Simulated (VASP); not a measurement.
# RbLuO2 (R-3m) in VASP: further runs

The runs below take RbLuO2 through single point, with PBEsol.

Everything below comes from runs of VASP 6.6.1. Logs are shortened: lines on timing, memory, paths and dates and some standing lists are left out, and cuts for length are marked.

## (1) The cell of the first run

Symmetry: R-3m, No. 166, trigonal system. Conventional cell: a = 3.331 Å, b = 3.331 Å, c = 18.759 Å, α = 90.00°, β = 90.00°, γ = 120.00°. Within 3.7 Å of Rb (site symmetry -3m) lie 6 O at 2.83 Å and 6 Rb at 3.33 Å and 6 Lu at 3.67 Å. Lu (site symmetry -3m) has 6 O at 2.19 Å within 2.9 Å. O (site symmetry 3m) has 3 Lu at 2.19 Å and 3 Rb at 2.83 Å and 3 O at 2.86 Å within 2.9 Å.

## (2) Single point, PBEsol (15.02 Å³/atom)

The input, INCAR:

```
PREC = Accurate
ENCUT = 520
EDIFF = 1E-6
ISMEAR = -1
SIGMA = 0.03
LREAL = False
LASPH = True
NELM = 100
ALGO = Normal
ISIF = 2
LWAVE = False
LCHARG = False
GGA = PS
NBANDS = 31
```

The input, KPOINTS:

```
regular mesh
0
Gamma
  10 10 10
```

The input, POSCAR:

```
RbLuO2
1.0
    1.6652971541      0.9614597602      6.2530213954
   -1.6652971541      0.9614597602      6.2530213954
    0.0000000000     -1.9229195204      6.2530213954
Rb Lu O
1 1 2
Direct
    0.0000000000      0.0000000000      0.0000000000
    0.5000000000      0.5000000000      0.5000000000
    0.2230000000      0.2230000000      0.2230000000
    0.7770000000      0.7770000000      0.7770000000
```

Potentials or basis: VASP PAW PBE potentials, release 64 (Rb_sv, Lu, O).

Launch:

```
$ cat potpaw_PBE.64/Rb_sv/POTCAR potpaw_PBE.64/Lu/POTCAR potpaw_PBE.64/O/POTCAR > POTCAR
$ mpirun -np 1 vasp_std > vasp.out
```

OUTCAR:

```text
PREC = Accurate
   ENCUT = 520
   EDIFF = 1E-6
   ISMEAR = -1
   LREAL = False
   LASPH = True
   NELM = 100
   ISIF = 2
   GGA = PS

 ion  position               nearest neighbor table
   1  0.000  0.000  0.000-   4 2.83   3 2.83   4 2.83   4 2.83   3 2.83   3 2.83   2 3.67   2 3.67
                             2 3.67   2 3.67   2 3.67   2 3.67
   2  0.500  0.500  0.500-   3 2.19   4 2.19   3 2.19   3 2.19   4 2.19   4 2.19   1 3.67   1 3.67
                             1 3.67   1 3.67   1 3.67   1 3.67
   3  0.223  0.223  0.223-   2 2.19   2 2.19   2 2.19   1 2.83   1 2.83   1 2.83
   4  0.777  0.777  0.777-   2 2.19   2 2.19   2 2.19   1 2.83   1 2.83   1 2.83

  LATTYP: Found a trigonal (rhomboedric) cell.
 ALAT       =     6.5420100927
 COS(alpha) =     0.8704041616

  Lattice vectors:

 A1 = (   1.6652971541,   0.9614597602,   6.2530213954)
 A2 = (  -1.6652971541,   0.9614597602,   6.2530213954)
 A3 = (   0.0000000000,  -1.9229195204,   6.2530213954)

Analysis of symmetry for initial positions (statically):
=====================================================================
 Subroutine PRICEL returns:
 Original cell was already a primitive cell.

 Routine SETGRP: Setting up the symmetry group for a
 trigonal (rhombohedral) supercell.

 Subroutine GETGRP returns: Found 12 space group operations
 (whereof 12 operations were pure point group operations)
 out of a pool of 12 trial point group operations.

The static configuration has the point symmetry D_3d.

Analysis of symmetry for dynamics (positions and initial velocities):
=====================================================================
 Subroutine PRICEL returns:
 Original cell was already a primitive cell.

 Routine SETGRP: Setting up the symmetry group for a
 trigonal (rhombohedral) supercell.

 Subroutine GETGRP returns: Found 12 space group operations
 (whereof 12 operations were pure point group operations)
 out of a pool of 12 trial point group operations.

The dynamic configuration has the point symmetry D_3d.

 Subroutine INISYM returns: Found 12 space group operations
 (whereof 12 operations are pure point group operations),
 and found     1 'primitive' translations

----------------------------------------------------------------------------------------

                                     Primitive cell

  volume of cell :      60.0709

  direct lattice vectors                    reciprocal lattice vectors
     1.665297154  0.961459760  6.253021395     0.300246715  0.173347522  0.053307563
    -1.665297154  0.961459760  6.253021395    -0.300246715  0.173347522  0.053307563
     0.000000000 -1.922919520  6.253021395     0.000000000 -0.346695043  0.053307563

  length of vectors
     6.542010093  6.542010093  6.542010093     0.350769368  0.350769368  0.350769368

  position of ions in fractional coordinates (direct lattice)
     0.000000000  0.000000000  0.000000000
     0.500000000  0.500000000  0.500000000
     0.223000000  0.223000000  0.223000000
     0.777000000  0.777000000  0.777000000

  ion indices of the primitive-cell ions
   primitive index   ion index
                 1           1
                 2           2
                 3           3
                 4           4

----------------------------------------------------------------------------------------

 KPOINTS: regular mesh

Automatic generation of k-mesh.
 Grid dimensions read from file:
 generate k-points for:   10   10   10

 Generating k-lattice:

  Cartesian coordinates                     Fractional coordinates (reciprocal lattice)
     0.030024671  0.017334752  0.005330756     0.100000000 -0.000000000  0.000000000
    -0.030024671  0.017334752  0.005330756    -0.000000000  0.100000000  0.000000000
     0.000000000 -0.034669504  0.005330756     0.000000000  0.000000000  0.100000000

  Length of vectors
     0.035076937  0.035076937  0.035076937

  Shift w.r.t. Gamma in fractional coordinates (k-lattice)
     0.000000000  0.000000000  0.000000000

 Subroutine IBZKPT returns following result:
 ===========================================

 Found    116 irreducible k-points:

 Following reciprocal coordinates:
            Coordinates               Weight
  0.000000  0.000000  0.000000      1.000000
  0.100000  0.000000  0.000000      6.000000
  0.200000  0.000000  0.000000      6.000000
  0.300000  0.000000  0.000000      6.000000
  0.400000  0.000000  0.000000      6.000000
  0.500000  0.000000  0.000000      3.000000
[... 16 lines left out ...]
  0.300000  0.300000  0.000000      6.000000
  0.400000  0.300000  0.000000     12.000000
 [... further k-points ...]
   k-points           NKPTS =    116   k-points in BZ     NKDIM =    116   number of bands    NBANDS=     31
   number of dos      NEDOS =    301   number of ions     NIONS =      4
   total plane-waves  NPLWV = 125000
   dimension x,y,z NGX =    50 NGY =   50 NGZ =   50
   dimension x,y,z NGXF=   100 NGYF=  100 NGZF=  100
   ions per type =               1   1   2
   NGX,Y,Z   is equivalent  to a cutoff of  12.71, 12.71, 12.71 a.u.
   NGXF,Y,Z  is equivalent  to a cutoff of  25.41, 25.41, 25.41 a.u.
 SYSTEM =  unknown system
   PREC   = accura    normal or accurate (medium, high low for compatibility)
   ISTART =      0    job   : 0-new  1-cont  2-samecut
   ICHARG =      2    charge: 1-file 2-atom 10-const
   ISPIN  =      1    spin polarized calculation?
   LNONCOLLINEAR =      F non collinear calculations
   LSORBIT =      F    spin-orbit coupling
   LASPH  =      T    aspherical Exc in radial PAW
   ENCUT  =  520.0 eV  38.22 Ry    6.18 a.u.  12.16 12.16 12.16*2*pi/ulx,y,z
   NELM   =    100;   NELMIN=  2; NELMDL= -5     # of ELM steps
   EDIFF  = 0.1E-05   stopping-criterion for ELM
   LREAL  =      F    real-space projection
   EDIFFG = 0.1E-04   stopping-criterion for IOM
   NSW    =      0    number of steps for IOM
   IBRION =     -1    ionic relax: 0-MD 1-quasi-New 2-CG
   NFREE  =      0    steps in history (QN), initial steepest desc. (CG)
   ISIF   =      2    stress and relaxation
   ISYM   =      2    0-nonsym 1-usesym 2-fastsym
   POTIM  = 0.5000    time-step for ionic-motion
   TEBEG  =    0.0;   TEEND  =   0.0 temperature during run
   PSTRESS=    0.0 pullay stress
   NELECT =      46.0000    total number of electrons
   NUPDOWN=      -1.0000    fix difference up-down
   EMIN   =  10.00;   EMAX   =-10.00  energy-range for DOS
   EFERMI =   0.00;   METHOD = LEGACY
   ISMEAR =    -1;   SIGMA  =   0.03  broadening in eV -4-tet -1-fermi 0-gaus
   EFERMI_NEDOS =   21; number of points for ismear=-14 and -15
   IALGO  =     38    algorithm
   IMIX   =      4    mixing-type and parameters
     AMIX     =   0.40;   BMIX     =  1.00
     AMIX_MAG =   1.60;   BMIX_MAG =  1.00
  volume/ion in A,a.u.               =      15.02       101.34
  Fermi-wavevector in a.u.,A,eV,Ry     =   1.497750  2.830338 30.521353  2.243256
  Thomas-Fermi vector in A             =   2.609598
   LORBIT       =      0    0 simple, 1 ext, 2 COOP (PROOUT), +10 PAW based schemes
   GGA     = PS    functional components
   LHFCALC =     F    Hartree Fock is set to
   AEXX    =    0.0000 exact exchange contribution
   IVDW    =     0    specifies the selected vdW correction
   LEPSILON=     F    determine dielectric tensor
   LRPA    =     F    only Hartree local field effects (RPA)
 non-spin polarized calculation
  energy-cutoff  :      520.00
  volume of cell :       60.07
 maximum number of plane-waves:      1637
 NGX is ok and might be reduce to    50
   NGX = 25   NGY = 25   NGZ = 25

 number of electron      45.9999997 magnetization

 Free energy of the ion-electron system (eV)
  ---------------------------------------------------
  ext. energy  EPLUGINS =         0.00000000
  ---------------------------------------------------
  free energy    TOTEN  =       -27.19015658 eV

  energy without entropy =      -27.19015658  energy(sigma->0) =      -27.19015658

 E-fermi :   2.6995     XC(G=0): -11.1856

 val. band max:        1.9483432241   @ k =   0.0000   0.0000   0.0000
 cond. band min:       4.8729664997   @ k =   0.5000   0.5000   0.0000
 fundamental gap:      2.9246232756
 Fermi energy:         2.6995280598

 k-point     1 :       0.0000    0.0000    0.0000
  band No.  band energies     occupation
      1     -51.0881      2.00000
      2     -24.3713      2.00000
      3     -22.3455      2.00000
      4     -21.6052      2.00000
      5     -21.6052      2.00000
      6     -14.7743      2.00000
[... 23 lines left out ...]
     30      10.2205      0.00000
     31      10.6100      0.00000

 k-point     2 :       0.1000    0.0000    0.0000
  band No.  band energies     occupation
      1     -51.0842      2.00000
      2     -24.3352      2.00000
      3     -22.3179      2.00000
      4     -21.7190      2.00000
      5     -21.6222      2.00000
      6     -14.6308      2.00000
[... 23 lines left out ...]
     30      10.5275      0.00000
     31      11.1695      0.00000

 k-point     3 :       0.2000    0.0000    0.0000
  band No.  band energies     occupation
      1     -51.0738      2.00000
      2     -24.2385      2.00000
      3     -22.2485      2.00000
      4     -21.9931      2.00000
      5     -21.6662      2.00000
      6     -14.2982      2.00000
[... 23 lines left out ...]
     30      10.8590      0.00000
     31      11.4417      0.00000

 k-point     4 :       0.3000    0.0000    0.0000
  band No.  band energies     occupation
      1     -51.0610      2.00000
      2     -24.1146      2.00000
      3     -22.3305      2.00000
      4     -22.1287      2.00000
      5     -21.7200      2.00000
      6     -14.1800      2.00000
[... 23 lines left out ...]
     30      10.8521      0.00000
     31      12.1991      0.00000

 k-point     5 :       0.4000    0.0000    0.0000
  band No.  band energies     occupation
      1     -51.0506      2.00000
      2     -24.0104      2.00000
      3     -22.5556      2.00000
      4     -22.0565      2.00000
      5     -21.7630      2.00000
      6     -14.3404      2.00000
[... 23 lines left out ...]
     30      12.0745      0.00000
     31      12.3279      0.00000
[... 542 lines left out ...]
     30      11.0339      0.00000
     31      12.7416      0.00000

 k-point    22 :      -0.2000    0.2000    0.0000
  band No.  band energies     occupation
      1     -51.0550      2.00000
      2     -24.0548      2.00000
      3     -22.3509      2.00000
      4     -22.1186      2.00000
      5     -21.8467      2.00000
      6     -13.9583      2.00000
[... 23 lines left out ...]
     30      10.4897      0.00000
     31      12.9275      0.00000

 k-point    23 :       0.3000    0.3000    0.0000
  band No.  band energies     occupation
      1     -51.0610      2.00000
      2     -24.1144      2.00000
      3     -22.3292      2.00000
      4     -22.1306      2.00000
      5     -21.7201      2.00000
      6     -14.2043      2.00000
[... 23 lines left out ...]
     30      10.8134      0.00000
     31      12.5229      0.00000

 k-point    24 :       0.4000    0.3000    0.0000
  band No.  band energies     occupation
      1     -51.0538      2.00000
      2     -24.0418      2.00000
      3     -22.4414      2.00000
      4     -22.0899      2.00000
      5     -21.7992      2.00000
      6     -14.1602      2.00000
[... 23 lines left out ...]
     30      11.0939      0.00000
     31      12.6239      0.00000

 [... further k-points ...]
[... 5 lines left out ...]
  --------------------------------------------------------------------------------------
  -------------------------------------------------------------------------------------
  Total        3.5990209      3.5990209      3.7143665      0.0000000      0.0000000     -0.0000000
  in kB       95.9910914     95.9910914     99.0675258      0.0000000      0.0000000     -0.0000000
  external PRESSURE =      97.0165696 kB  Pullay stress =       0.0000000 kB

 VOLUME and BASIS-vectors are now :
 -----------------------------------------------------------------------------
  energy-cutoff  :      520.00
  volume of cell :       60.07
      direct lattice vectors                 reciprocal lattice vectors
     1.665297154  0.961459760  6.253021395     0.300246715  0.173347522  0.053307563
    -1.665297154  0.961459760  6.253021395    -0.300246715  0.173347522  0.053307563
     0.000000000 -1.922919520  6.253021395     0.000000000 -0.346695043  0.053307563

 POSITION                                       TOTAL-FORCE (eV/Angst)
 -----------------------------------------------------------------------------------
      0.00000      0.00000      0.00000         0.000000      0.000000      0.000000
      0.00000      0.00000      9.37953         0.000000     -0.000000      0.000000
      0.00000      0.00000      4.18327         0.000000     -0.000000      1.086445
      0.00000      0.00000     14.57579         0.000000      0.000000     -1.086445
 -----------------------------------------------------------------------------------
    total drift:                                0.000000      0.000000      0.000000

  FREE ENERGIE OF THE ION-ELECTRON SYSTEM (eV)
  ---------------------------------------------------
  free  energy   TOTEN  =       -27.1901565843 eV

  energy  without entropy=      -27.1901565843  energy(sigma->0) =      -27.19015658
```

Wall time 9.3 min (1 thread of AMD EPYC 9R45 (Zen 5), shared host); peak memory 0.49 GiB.

What came out:

| Item | Value |
| --- | --- |
| Free energy | -27.1902 eV |
| Pressure | 9.7 GPa |
| Largest force | 1.086 eV/Å |
| Band gap on the k mesh | 2.92 eV (least direct gap 3.22 eV) |

Forces on the atoms (eV/Å):
```
Rb   0.000  0.000  0.000
Lu   0.000  0.000  0.000
O    0.000  0.000  1.086
O    0.000  0.000 -1.086
```

Caveat: the cell stands under pressure; the PAW data sets were made with another functional, which shifts forces and pressure a little; spin-orbit coupling is left out, which moves the levels of the heavy elements. A k mesh can miss the band edges.

## (3) Single point, PBEsol (15.66 Å³/atom)

This run uses another cell than the first one, of 15.66 Å³/atom.

The input, INCAR:

```
SYSTEM = RbLuO2
ALGO     = Normal         ! electronic algorithm
EDIFF    = 1E-6           ! SCF threshold, eV
ENCUT    = 520            ! plane-wave cutoff, eV
GGA      = PS             ! functional
ISIF     = 2              ! what is computed and relaxed
ISMEAR   = -1             ! smearing method
LASPH    = .True.         ! aspherical terms in the spheres
LCHARG   = .False.        ! write CHGCAR
LREAL    = .False.        ! projectors in reciprocal space
LWAVE    = .False.        ! write WAVECAR
NBANDS   = 31             ! bands
NELM     = 60             ! most SCF steps
PREC     = Accurate       ! precision mode
SIGMA    = 0.03           ! smearing width, eV
```

The input, KPOINTS:

```
k-points
0
Gamma
  10 10 10
  0 0 0
```

The input, POSCAR:

```
RbLuO2
1.0
    1.6885910403      0.9749084916      6.3404875682
   -1.6885910403      0.9749084916      6.3404875682
    0.0000000000     -1.9498169833      6.3404875682
Rb Lu O
1 1 2
Direct
    0.0000000000      0.0000000000      0.0000000000
    0.5000000000      0.5000000000      0.5000000000
    0.2230000000      0.2230000000      0.2230000000
    0.7770000000      0.7770000000      0.7770000000
```

Potentials or basis: VASP PAW PBE potentials, release 64 (Rb_sv, Lu, O).

Launch:

```
$ cat potpaw_PBE.64/Rb_sv/POTCAR potpaw_PBE.64/Lu/POTCAR potpaw_PBE.64/O/POTCAR > POTCAR
$ mpirun -np 1 vasp_std > vasp.out
```

OUTCAR:

```text
SYSTEM = RbLuO2
   EDIFF = 1E-6
   ENCUT = 520
   GGA = PS
   ISIF = 2
   ISMEAR = -1
   LASPH = .True.
   LREAL = .False.
   NELM = 60
   PREC = Accurate

 ion  position               nearest neighbor table
   1  0.000  0.000  0.000-   4 2.86   3 2.86   4 2.86   4 2.86   3 2.86   3 2.86   2 3.72   2 3.72
                             2 3.72   2 3.72   2 3.72   2 3.72
   2  0.500  0.500  0.500-   3 2.22   4 2.22   3 2.22   3 2.22   4 2.22   4 2.22   1 3.72   1 3.72
                             1 3.72   1 3.72   1 3.72   1 3.72
[... 1014 lines left out ...]
 [... further k-points ...]
[... 5 lines left out ...]
  --------------------------------------------------------------------------------------
  -------------------------------------------------------------------------------------
  Total        1.4337684      1.4337684      1.8854346      0.0000000     -0.0000000     -0.0000000
  in kB       36.6798321     36.6798321     48.2347259      0.0000000     -0.0000000     -0.0000000
  external PRESSURE =      40.5314634 kB  Pullay stress =       0.0000000 kB

 VOLUME and BASIS-vectors are now :
 -----------------------------------------------------------------------------
  energy-cutoff  :      520.00
  volume of cell :       62.63
      direct lattice vectors                 reciprocal lattice vectors
     1.688591040  0.974908492  6.340487568     0.296104852  0.170956216  0.052572193
    -1.688591040  0.974908492  6.340487568    -0.296104852  0.170956216  0.052572193
     0.000000000 -1.949816983  6.340487568     0.000000000 -0.341912432  0.052572193

 POSITION                                       TOTAL-FORCE (eV/Angst)
 -----------------------------------------------------------------------------------
      0.00000      0.00000      0.00000         0.000000     -0.000000     -0.000000
      0.00000     -0.00000      9.51073         0.000000     -0.000000      0.000000
      0.00000     -0.00000      4.24179         0.000000     -0.000000      0.740098
      0.00000     -0.00000     14.77968         0.000000      0.000000     -0.740098
 -----------------------------------------------------------------------------------
    total drift:                                0.000000      0.000000      0.000000

  FREE ENERGIE OF THE ION-ELECTRON SYSTEM (eV)
  ---------------------------------------------------
  free  energy   TOTEN  =       -27.3004871519 eV

  energy  without entropy=      -27.3004871519  energy(sigma->0) =      -27.30048715
```

Wall time 9.1 min (1 thread of AMD EPYC 9R45 (Zen 5), shared host); peak memory 0.49 GiB.

Results:

```yaml
Free_energy: -27.3005 eV
Pressure: 4.1 GPa
Largest_force: 0.740 eV/Å
Band_gap_on_the_k_mesh: 3.06 eV (least direct gap 3.32 eV)
```

Forces on the atoms (eV/Å):
```
Rb   0.000  0.000  0.000
Lu   0.000  0.000  0.000
O    0.000  0.000  0.740
O    0.000  0.000 -0.740
```

Stress tensor (GPa, compression positive):
```
3.67 0.00 0.00
0.00 3.67 0.00
0.00 0.00 4.82
```

Levels at points of the mesh, in eV from the valence-band top:
```
           k point  band 21  band 22  band 23  band 24  band 25  band 26
(0.00, 0.00, 0.00)    -0.10     0.00     0.00     3.32     4.91     6.19
(0.50, 0.00, 0.00)    -1.40    -0.68    -0.61     4.09     4.83     7.01
(0.50, 0.50, 0.00)    -1.32    -0.51    -0.29     3.06     6.09     6.56
(0.50, 0.50, 0.50)    -0.63    -0.07    -0.07     4.00     5.29     6.47
```

Caveat: the cell stands under pressure; the PAW data sets were made with another functional, which shifts forces and pressure a little; spin-orbit coupling is left out, which moves the levels of the heavy elements. A k mesh can miss the band edges.
